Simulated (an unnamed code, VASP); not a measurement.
## AlH3 in two plane-wave programs

Aim: how closely do two programs agree when they are given the same cell, functional and k mesh? The cell is taken from a series of runs on this material, whose earlier steps may have relaxed, scaled, displaced or heated it; both programs get it as it stands.

Program: the unnamed code. Level of theory: plane waves, with VASP 6.6.1 beside it; HSE06. Results are calculated unless marked as measured.

## Step 1: The structure

The structure is trigonal, space group R-3c (No. 167). Conventional cell: a = 4.449 Å, b = 4.449 Å, c = 11.804 Å, α = 90.00°, β = 90.00°, γ = 120.00°. Al has 6 H at 1.72 Å nearest. Nearest to H lie 2 Al at 1.72 Å. Farther neighbours are not listed.

## Step 2: VASP: single point, HSE06

With cell and atoms fixed, the geometry can't cause a difference; cores, projectors, grids and the points listed under the comparison can.

Lines of VASP's logs that name or quote its potential files are left out.

The run reads the wave functions of an earlier VASP run, which isn't shown here.

The input, INCAR:

```
SYSTEM = AlH3
PREC = Accurate
ENCUT = 400
EDIFF = 1E-06
NELM = 100
ISMEAR = 0
SIGMA = 0.01
LREAL = .FALSE.
ALGO = Normal
LHFCALC = .TRUE.
AEXX = 0.25
GGA = PE
HFSCREEN = 0.208
LASPH = .TRUE.
NBANDS = 14
PRECFOCK = Fast
LORBIT = 11
LWAVE = .FALSE.
LCHARG = .FALSE.
KPAR = 4
ISIF = 2
```

The input, POSCAR:

```
AlH3
1.0
    2.2246500000      1.2844022764      3.9345666667
   -2.2246500000      1.2844022764      3.9345666667
    0.0000000000     -2.5688045527      3.9345666667
Al H
2 6
Direct
    0.0000000000      0.0000000000      0.0000000000
    0.5000000000      0.5000000000      0.5000000000
    0.8780000000      0.6220000000      0.2500000000
    0.2500000000      0.8780000000      0.6220000000
    0.6220000000      0.2500000000      0.8780000000
    0.1220000000      0.3780000000      0.7500000000
    0.7500000000      0.1220000000      0.3780000000
    0.3780000000      0.7500000000      0.1220000000
```

The input, KPOINTS:

```
Automatic mesh
0
Gamma
4 4 4
0 0 0
```

The projector-augmented-wave data sets are Al and H (PBE family, release 64).

Run with:

```
> mpirun -np 4 vasp_std
```

Numbers of over 12 decimals in the logs are rounded to 6 here.

Log:

```text
[banner, memory and clock lines left out]
running    4 mpi-ranks, on    1 nodes
 distrk:  each k-point on    1 cores,    4 groups
 distr:  one band on    1 cores,    1 groups

 POSCAR found type information on POSCAR AlH
 POSCAR found :  2 types and       8 ions
 LDA part: xc-table for (Slater+PW92), standard interpolation
 found WAVECAR, reading the header
 POSCAR, INCAR and KPOINTS ok, starting setup
 FFT: planning ... GRIDC
 FFT: planning ... GRID_SOFT
 FFT: planning ... GRID
 reading WAVECAR
 the WAVECAR file was read successfully
 initial charge from wavefunction
 entering main loop
       N       E                     dE             d eps       ncg     rms          rms(c)
DAV:   1    -0.319227048115E+02   -0.31923E+02   -0.86505E-01   510   0.449E+00    0.115E+01
DAV:   2    -0.319273418610E+02   -0.46370E-02   -0.13315E-02   444   0.641E-01    0.740E+00
DAV:   3    -0.319262087953E+02    0.11331E-02   -0.63311E-04   430   0.146E-01    0.442E+00
DAV:   4    -0.319258097339E+02    0.39906E-03   -0.24986E-04   412   0.795E-02    0.261E+00
DAV:   5    -0.319256947974E+02    0.11494E-03   -0.87106E-05   406   0.461E-02    0.153E+00
DAV:   6    -0.319256600693E+02    0.34728E-04   -0.23848E-05   426   0.240E-02    0.894E-01
DAV:   7    -0.319256494051E+02    0.10664E-04   -0.62928E-06   446   0.122E-02    0.519E-01
DAV:   8    -0.319256461644E+02    0.32407E-05   -0.16518E-06   342   0.641E-03    0.303E-01
DAV:   9    -0.319256450952E+02    0.10692E-05   -0.61330E-07   194   0.432E-03    0.176E-01
DAV:  10    -0.319256450352E+02    0.60048E-07   -0.25705E-07   182   0.302E-03
   1 F= -.31925645E+02 E0= -.31925645E+02  d E =-.474954E-12
```

OUTCAR, selected parts (step 2):

```text
ion  position               nearest neighbor table
   1  0.000  0.000  0.000-   5 1.72   8 1.72   7 1.72   4 1.72   3 1.72   6 1.72   2 3.24   2 3.24
                             2 3.24   2 3.24   2 3.24   2 3.24
   2  0.500  0.500  0.500-   4 1.72   7 1.72   5 1.72   8 1.72   3 1.72   6 1.72   1 3.24   1 3.24
                             1 3.24   1 3.24   1 3.24   1 3.24
   3  0.878  0.622  0.250-   1 1.72   2 1.72
   4  0.250  0.878  0.622-   2 1.72   1 1.72
   5  0.622  0.250  0.878-   1 1.72   2 1.72
   6  0.122  0.378  0.750-   1 1.72   2 1.72
   7  0.750  0.122  0.378-   2 1.72   1 1.72
   8  0.378  0.750  0.122-   1 1.72   2 1.72

  LATTYP: Found a trigonal (rhomboedric) cell.
 ALAT       =     4.6988904738
 COS(alpha) =     0.5517061931

 Subroutine GETGRP returns: Found 12 space group operations
 (whereof  6 operations were pure point group operations)

The static configuration has the point symmetry S_6 .
 The point group associated with its full space group is D_3d.

 Found     13 irreducible k-points:

   k-points           NKPTS =     13   k-points in BZ     NKDIM =     64   number of bands    NBANDS=     14

   dimension x,y,z NGX =    32 NGY =   32 NGZ =   32
   dimension x,y,z NGXF=    64 NGYF=   64 NGZF=   64

   ENCUT  =  400.0 eV  29.40 Ry    5.42 a.u.   7.66  7.66  7.66*2*pi/ulx,y,z

   NELECT =      12.0000    total number of electrons

 k-points in reciprocal lattice and weights: Automatic mesh
   0.00000000  0.00000000  0.00000000       0.016
   0.25000000  0.00000000  0.00000000       0.094
   0.50000000  0.00000000  0.00000000       0.047
   0.25000000  0.25000000  0.00000000       0.094
   0.50000000  0.25000000  0.00000000       0.188
  -0.25000000  0.25000000  0.00000000       0.094
   0.50000000  0.50000000  0.00000000       0.047
   0.25000000  0.25000000  0.25000000       0.031
   0.50000000  0.25000000  0.25000000       0.094
  -0.25000000  0.25000000  0.25000000       0.094
   0.50000000  0.50000000  0.25000000       0.094
  -0.25000000  0.50000000  0.25000000       0.094
   0.50000000  0.50000000  0.50000000       0.016

  exchange ACFDT corr.  =         0.00000000  see jH, gK, PRB 81, 115126

 average (electrostatic) potential at core
       1 -73.7899       2 -73.7899       3 -29.3752       4 -29.3752       5 -29.3752
       6 -29.3752       7 -29.3752       8 -29.3752

 E-fermi :   0.2238

 k-point     1 :       0.0000    0.0000    0.0000
  band No.  band energies     occupation
    ...
      2      -2.4910      2.00000
      3      -1.7948      2.00000
      4      -1.7948      2.00000
      5       0.0867      2.00000
      6       0.0867      2.00000
      7       3.5105      0.00000
      8       7.3117      0.00000
      9       7.3709      0.00000
     10       7.3709      0.00000
     11       8.5066      0.00000
    ...

 k-point     2 :       0.2500    0.0000    0.0000
  band No.  band energies     occupation
    ...
      2      -3.8890      2.00000
      3      -2.2003      2.00000
      4      -1.8715      2.00000
      5      -0.6263      2.00000
      6      -0.3689      2.00000
      7       4.5870      0.00000
      8       6.4390      0.00000
      9       7.3481      0.00000
     10       7.8730      0.00000
     11       8.7077      0.00000
    ...

 k-point     3 :       0.5000    0.0000    0.0000
  band No.  band energies     occupation
    ...
      2      -6.7594      2.00000
      3      -1.7036      2.00000
      4      -1.7036      2.00000
      5      -1.3084      2.00000
      6      -1.3084      2.00000
      7       5.2868      0.00000
      8       5.2868      0.00000
      9       9.1230      0.00000
     10       9.1230      0.00000
     11      11.7998      0.00000
    ...

  Total       -0.5793535     -0.5793535     -0.6734596     -0.0000000     -0.0000000      0.0000000
  in kB      -13.7607868    -13.7607868    -15.9959934     -0.0000000     -0.0000000      0.0000000
  external PRESSURE =     -14.5058557 kB  Pullay stress =       0.0000000 kB

  energy-cutoff  :      400.00
  volume of cell :       67.45
      direct lattice vectors                 reciprocal lattice vectors
     2.224650000  1.284402276  3.934566667     0.224754456  0.129762046  0.084719198
    -2.224650000  1.284402276  3.934566667    -0.224754456  0.129762046  0.084719198
     0.000000000 -2.568804553  3.934566667     0.000000000 -0.259524091  0.084719198

 POSITION                                       TOTAL-FORCE (eV/Angst)
 -----------------------------------------------------------------------------------
      0.00000      0.00000      0.00000         0.000000     -0.000000     -0.000000
      0.00000      0.00000      5.90185         0.000000     -0.000000     -0.000000
      0.56951      1.28440      6.88549        -0.004382     -0.000000     -0.000000
     -1.39708     -0.14899      6.88549         0.002191     -0.003795     -0.000000
      0.82757     -1.13541      6.88549         0.002191      0.003795     -0.000000
     -0.56951     -1.28440      4.91821         0.004382     -0.000000      0.000000
      1.39708      0.14899      4.91821        -0.002191      0.003795     -0.000000
     -0.82757      1.13541      4.91821        -0.002191     -0.003795     -0.000000
 -----------------------------------------------------------------------------------
    total drift:                                0.000000     -0.000000     -0.000004

  FREE ENERGIE OF THE ION-ELECTRON SYSTEM (eV)
  ---------------------------------------------------
  free  energy   TOTEN  =       -31.9256450352 eV

  energy  without entropy=      -31.9256450352  energy(sigma->0) =      -31.92564504

 total charge
# of ion       s       p       d       tot
------------------------------------------
    1        0.395   0.393   0.000   0.788
    2        0.395   0.393   0.000   0.788
    3        0.606   0.005   0.000   0.611
    4        0.606   0.005   0.000   0.611
    5        0.606   0.005   0.000   0.611
    6        0.606   0.005   0.000   0.611
    7        0.606   0.005   0.000   0.611
    8        0.606   0.005   0.000   0.611
--------------------------------------------------
tot          4.427   0.816   0.000   5.243

[... 3 further parts left out ...]
```

The run ends at a pressure of -1.45 GPa, with forces up to 0.0044 eV/Å.

(Part 1 of 2 ends here.)

[Lines on the potential files, build, host, timing and source positions are cut from VASP's logs without a mark.]

[Logs are printed without paths, hosts, clocks, repeated set-up lines and the standing remarks that a program may print on its own settings, such as how far it seeks lower states.]

[Hosts, paths, dates, database ids (printed as entryN), source tags and the programs' standing remarks are cut or masked in the printed files.]

[VASP runs that did not converge can be left out without a line of their own.]
